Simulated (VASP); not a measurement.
# Ti3InC (Pm-3m) in VASP: a series of runs, part 2 of 2

VASP 6.6.1.

**3. Single point, r2SCAN**

This run uses another cell than the first one, of 13.98 Å³/atom.

The input, POSCAR:

```
Ti3InC
1.0
    4.1194593792      0.0000000000      0.0000000000
    0.0000000000      4.1194593792      0.0000000000
    0.0000000000      0.0000000000      4.1194593792
Ti In C
3 1 1
Direct
    0.5000000000      0.5000000000      0.0000000000
    0.5000000000      0.0000000000      0.5000000000
    0.0000000000      0.5000000000      0.5000000000
    0.0000000000      0.0000000000      0.0000000000
    0.5000000000      0.5000000000      0.5000000000
```

The input, INCAR.step1:

```
SYSTEM = Ti3InC
ALGO = Normal ; EDIFF = 1E-4
ENCUT = 520 ; GGA = PE
ISMEAR = 1 ; LASPH = .TRUE.
LCHARG = .FALSE. ; LREAL = .FALSE.
LWAVE = .TRUE. ; NBANDS = 34
NELM = 60 ; PREC = Accurate
SIGMA = 0.05
```

The input, INCAR.step2:

```
SYSTEM = Ti3InC
ALGO = Normal ; EDIFF = 1E-6
ENCUT = 520 ; ISIF = 2
ISMEAR = 1 ; ISTART = 1
LASPH = .TRUE. ; LCHARG = .FALSE.
LMIXTAU = .TRUE. ; LREAL = .FALSE.
LWAVE = .FALSE. ; METAGGA = R2SCAN
NBANDS = 34 ; NELM = 60
PREC = Accurate ; SIGMA = 0.05
```

The input, KPOINTS:

```
k-points
0
G
  6 6 6
  0 0 0
```

Potentials or basis: VASP PAW PBE potentials, release 64 (Ti_sv, In_d, C).

On the command line:

```
$ cat potpaw_PBE.64/Ti_sv/POTCAR potpaw_PBE.64/In_d/POTCAR potpaw_PBE.64/C/POTCAR > POTCAR
$ cp INCAR.step1 INCAR
$ mpirun -np 1 vasp_std > vasp.out
$ cp INCAR.step2 INCAR
$ mpirun -np 1 vasp_std > vasp.out
```

OUTCAR:

```text
SYSTEM = Ti3InC
   EDIFF = 1E-6
   ENCUT = 520
   ISIF = 2
   ISMEAR = 1
   ISTART = 1
   LASPH = .TRUE.
   LREAL = .FALSE.
   METAGGA = R2SCAN
   NELM = 60
   PREC = Accurate

 ion  position               nearest neighbor table
   1  0.500  0.500  0.000-   5 2.06   5 2.06   4 2.91   2 2.91   2 2.91   3 2.91   3 2.91   2 2.91
                             4 2.91   2 2.91   3 2.91   4 2.91   3 2.91   4 2.91
   2  0.500  0.000  0.500-   5 2.06   5 2.06   4 2.91   1 2.91   1 2.91   4 2.91   1 2.91   3 2.91
                             3 2.91   1 2.91   3 2.91   4 2.91   4 2.91   3 2.91
   3  0.000  0.500  0.500-   5 2.06   5 2.06   4 2.91   1 2.91   1 2.91   4 2.91   2 2.91   4 2.91
                             4 2.91   1 2.91   2 2.91   2 2.91   1 2.91   2 2.91
   4  0.000  0.000  0.000-   1 2.91   2 2.91   3 2.91   2 2.91   3 2.91   1 2.91   3 2.91   3 2.91
                             1 2.91   2 2.91   2 2.91   1 2.91
   5  0.500  0.500  0.500-   1 2.06   2 2.06   3 2.06   1 2.06   2 2.06   3 2.06

  LATTYP: Found a simple cubic cell.
 ALAT       =     4.1194593792

  Lattice vectors:

 A1 = (   4.1194593792,   0.0000000000,   0.0000000000)
 A2 = (   0.0000000000,   4.1194593792,   0.0000000000)
 A3 = (   0.0000000000,   0.0000000000,   4.1194593792)

Analysis of symmetry for initial positions (statically):
=====================================================================
 Subroutine PRICEL returns:
 Original cell was already a primitive cell.

 Routine SETGRP: Setting up the symmetry group for a
 simple cubic supercell.

 Subroutine GETGRP returns: Found 48 space group operations
 (whereof 48 operations were pure point group operations)
 out of a pool of 48 trial point group operations.

The static configuration has the point symmetry O_h .

Analysis of symmetry for dynamics (positions and initial velocities):
=====================================================================
 Subroutine PRICEL returns:
 Original cell was already a primitive cell.

[... 130 lines left out ...]
  Fermi-wavevector in a.u.,A,eV,Ry     =   1.492771  2.820928 30.318756  2.228366
  Thomas-Fermi vector in A             =   2.605257
   LORBIT       =      0    0 simple, 1 ext, 2 COOP (PROOUT), +10 PAW based schemes
   METAGGA = R2SCAN    functional components
   LHFCALC =     F    Hartree Fock is set to
   AEXX    =    0.0000 exact exchange contribution
   IVDW    =     0    specifies the selected vdW correction
   LEPSILON=     F    determine dielectric tensor
   LRPA    =     F    only Hartree local field effects (RPA)
 non-spin polarized calculation
 Methfessel and Paxton  Order N= 1 SIGMA  =   0.05
  energy-cutoff  :      520.00
  volume of cell :       69.91
 maximum number of plane-waves:      1924
 NGX is ok and might be reduce to    32
   NGX = 15   NGY = 15   NGZ = 15

 number of electron      52.9999998 magnetization

 Free energy of the ion-electron system (eV)
  ---------------------------------------------------
  ext. energy  EPLUGINS =         0.00000000
  ---------------------------------------------------
  free energy    TOTEN  =       -74.33150757 eV

  energy without entropy =      -74.33081042  energy(sigma->0) =      -74.33127519

 E-fermi :  10.4500     XC(G=0): -13.1812

 val. band max:       10.4261449943   @ k =   0.5000   0.3333   0.1667
 cond. band min:      10.4640996042   @ k =   0.3333   0.3333   0.3333
 fundamental gap:      0.0379546099
 Fermi energy:        10.4499806796

 k-point     1 :       0.0000    0.0000    0.0000
  band No.  band energies     occupation
      1     -48.8852      2.00000
      2     -48.7493      2.00000
      3     -48.7493      2.00000
      4     -24.3349      2.00000
      5     -24.3349      2.00000
      6     -24.3349      2.00000
[... 729 lines left out ...]
     33      12.5718      0.00000
     34      13.8279      0.00000

------------------------ aborting loop because EDIFF is reached ----------------------------------------

  FORCE on cell =-STRESS in cart. coord.  units (eV):
  Direction    XX          YY          ZZ          XY          YZ          ZX
  --------------------------------------------------------------------------------------
  -------------------------------------------------------------------------------------
  Total        6.7556006      6.7556006      6.7556006     -0.0000000     -0.0000000     -0.0000000
  in kB      154.8295586    154.8295586    154.8295586     -0.0000000     -0.0000000     -0.0000000
  external PRESSURE =     154.8295586 kB  Pullay stress =       0.0000000 kB

 VOLUME and BASIS-vectors are now :
 -----------------------------------------------------------------------------
  energy-cutoff  :      520.00
  volume of cell :       69.91
      direct lattice vectors                 reciprocal lattice vectors
     4.119459379  0.000000000  0.000000000     0.242750300  0.000000000  0.000000000
     0.000000000  4.119459379  0.000000000     0.000000000  0.242750300  0.000000000
     0.000000000  0.000000000  4.119459379     0.000000000  0.000000000  0.242750300

 POSITION                                       TOTAL-FORCE (eV/Angst)
 -----------------------------------------------------------------------------------
      2.05973      2.05973      0.00000         0.000000      0.000000      0.000000
      2.05973      0.00000      2.05973         0.000000      0.000000      0.000000
      0.00000      2.05973      2.05973         0.000000      0.000000      0.000000
      0.00000      0.00000      0.00000         0.000000      0.000000      0.000000
      2.05973      2.05973      2.05973         0.000000      0.000000      0.000000
 -----------------------------------------------------------------------------------
    total drift:                                0.000000     -0.000000     -0.000000

  FREE ENERGIE OF THE ION-ELECTRON SYSTEM (eV)
  ---------------------------------------------------
  free  energy   TOTEN  =       -74.3315075699 eV

  energy  without entropy=      -74.3308104232  energy(sigma->0) =      -74.33127519
```

OSZICAR.step1:

```text
N       E                     dE             d eps       ncg     rms          rms(c)
DAV:   1     0.666786731145E+03    0.66679E+03   -0.25841E+04  1360   0.208E+03
DAV:   2     0.460369983433E+02   -0.62075E+03   -0.60946E+03  1370   0.578E+02
DAV:   3    -0.376987110891E+02   -0.83736E+02   -0.82130E+02  2064   0.194E+02
DAV:   4    -0.466554450075E+02   -0.89567E+01   -0.89153E+01  2144   0.556E+01
DAV:   5    -0.471940371323E+02   -0.53859E+00   -0.53830E+00  1956   0.119E+01    0.252E+01
DAV:   6    -0.376754668524E+02    0.95186E+01   -0.61599E+01  1864   0.504E+01    0.692E+00
DAV:   7    -0.377530938183E+02   -0.77627E-01   -0.47661E+00  1938   0.127E+01    0.448E+00
DAV:   8    -0.377508361695E+02    0.22576E-02   -0.61988E-01  1956   0.394E+00    0.196E+00
DAV:   9    -0.377505579886E+02    0.27818E-03   -0.22138E-01  1974   0.232E+00    0.789E-01
DAV:  10    -0.377465611318E+02    0.39969E-02   -0.62302E-02  1854   0.152E+00    0.177E-01
DAV:  11    -0.377471345483E+02   -0.57342E-03   -0.24333E-03  1798   0.358E-01    0.698E-02
DAV:  12    -0.377470792005E+02    0.55348E-04   -0.24176E-04  1228   0.129E-01
   1 F= -.37747079E+02 E0= -.37746644E+02  d E =-.130425E-02
```

Wall time 60 s (1 thread of Intel Xeon 6975P-C (Granite Rapids), shared host); peak memory 0.21 GiB.

What came out:

| Property | Result |
| --- | --- |
| Free energy | -74.3315 eV |
| Pressure | 15.5 GPa |
| Band gap on the k mesh | zero (an odd number of electrons rules out a gap without spin polarisation) |

Caveat: the cell stands under pressure; the PAW data sets were made with another functional, which shifts forces and pressure a little; spin-orbit coupling is left out, which moves the levels of the heavy elements.

**4. Single point, r2SCAN**

This run uses another cell than the first one, of 14.59 Å³/atom.

Changes to POSCAR since step 3:

```diff
@@ -2,5 +2,5 @@
 1.0
-    4.1194593792      0.0000000000      0.0000000000
-    0.0000000000      4.1194593792      0.0000000000
-    0.0000000000      0.0000000000      4.1194593792
+    4.1783167508      0.0000000000      0.0000000000
+    0.0000000000      4.1783167508      0.0000000000
+    0.0000000000      0.0000000000      4.1783167508
 Ti In C
```

The input, INCAR.step1:

```
SYSTEM = Ti3InC
PREC = Accurate
ENCUT = 520
ISMEAR = 1
SIGMA = 0.05
LREAL = .FALSE.
LASPH = .TRUE.
NELM = 60
NBANDS = 34
GGA = PE
ALGO = Normal
EDIFF = 1E-4
LWAVE = .TRUE.
LCHARG = .FALSE.
```

The input, INCAR.step2:

```
SYSTEM = Ti3InC
PREC = Accurate
ENCUT = 520
EDIFF = 1E-7
ISMEAR = 1
SIGMA = 0.05
LREAL = .FALSE.
LASPH = .TRUE.
NELM = 60
ALGO = Normal
ISIF = 2
LWAVE = .FALSE.
LCHARG = .FALSE.
METAGGA = R2SCAN
LMIXTAU = .TRUE.
NBANDS = 34
ISTART = 1
```

The input, KPOINTS:

```
regular mesh
0
G
  6 6 6
  0 0 0
```

On the command line:

```
$ cat potpaw_PBE.64/Ti_sv/POTCAR potpaw_PBE.64/In_d/POTCAR potpaw_PBE.64/C/POTCAR > POTCAR
$ cp INCAR.step1 INCAR
$ mpirun -np 1 vasp_std > vasp.out
$ cp INCAR.step2 INCAR
$ mpirun -np 1 vasp_std > vasp.out
```

It took 85 s on 1 thread of Intel Xeon 6975P-C (Granite Rapids), shared host; peak memory 0.21 GiB.

The run converged. Its results:

| Quantity | Value |
| --- | --- |
| Free energy | -74.5446 eV |
| Pressure | 7.0 GPa |
| Band gap on the k mesh | zero (an odd number of electrons rules out a gap without spin polarisation) |

Levels at points of the mesh, in eV from the Fermi level:
| k point | band 23 | band 24 | band 25 | band 26 | band 27 | band 28 | band 29 | band 30 | band 31 | band 32 |
| --- | --- | --- | --- | --- | --- | --- | --- | --- | --- | --- |
| (0.00, 0.00, 0.00) | -1.64 | -1.64 | -1.49 | -1.49 | -1.49 | 1.55 | 1.55 | 1.55 | 2.18 | 2.18 |
| (0.50, 0.00, 0.00) | -2.89 | -1.82 | -1.82 | -1.19 | -0.42 | 0.53 | 0.99 | 1.46 | 1.46 | 1.70 |
| (0.50, 0.50, 0.00) | -2.72 | -2.72 | -1.87 | 0.19 | 0.19 | 0.34 | 0.34 | 1.29 | 1.36 | 1.98 |
| (0.50, 0.50, 0.50) | -2.08 | -2.08 | -2.08 | 0.35 | 0.35 | 0.35 | 0.40 | 0.40 | 0.40 | 1.99 |

Caveat: the cell stands under pressure; the PAW data sets were made with another functional, which shifts forces and pressure a little; spin-orbit coupling is left out, which moves the levels of the heavy elements.

**5. Summary**

| cell | gap on the mesh (eV) | pressure (GPa) |
| --- | --- | --- |
| a = 4.059 Å, 5 atoms | none | 26.0 |
| a = 4.119 Å, 5 atoms | none | 15.5 |
| a = 4.178 Å, 5 atoms | none | 7.0 |

Alike in all rows: task single point; level r2SCAN; potentials or basis VASP PAW PBE potentials, release 64 (Ti_sv, In_d, C); no spin polarisation; k mesh 6 × 6 × 6; cutoff (eV) 520; smearing methfessel-paxton 0.05 eV.

Caveats: the cell stands under pressure; the PAW data sets were made with another functional, which shifts forces and pressure a little; spin-orbit coupling is left out, which moves the levels of the heavy elements.

Absolute energies hang on the potentials; compare differences alone.
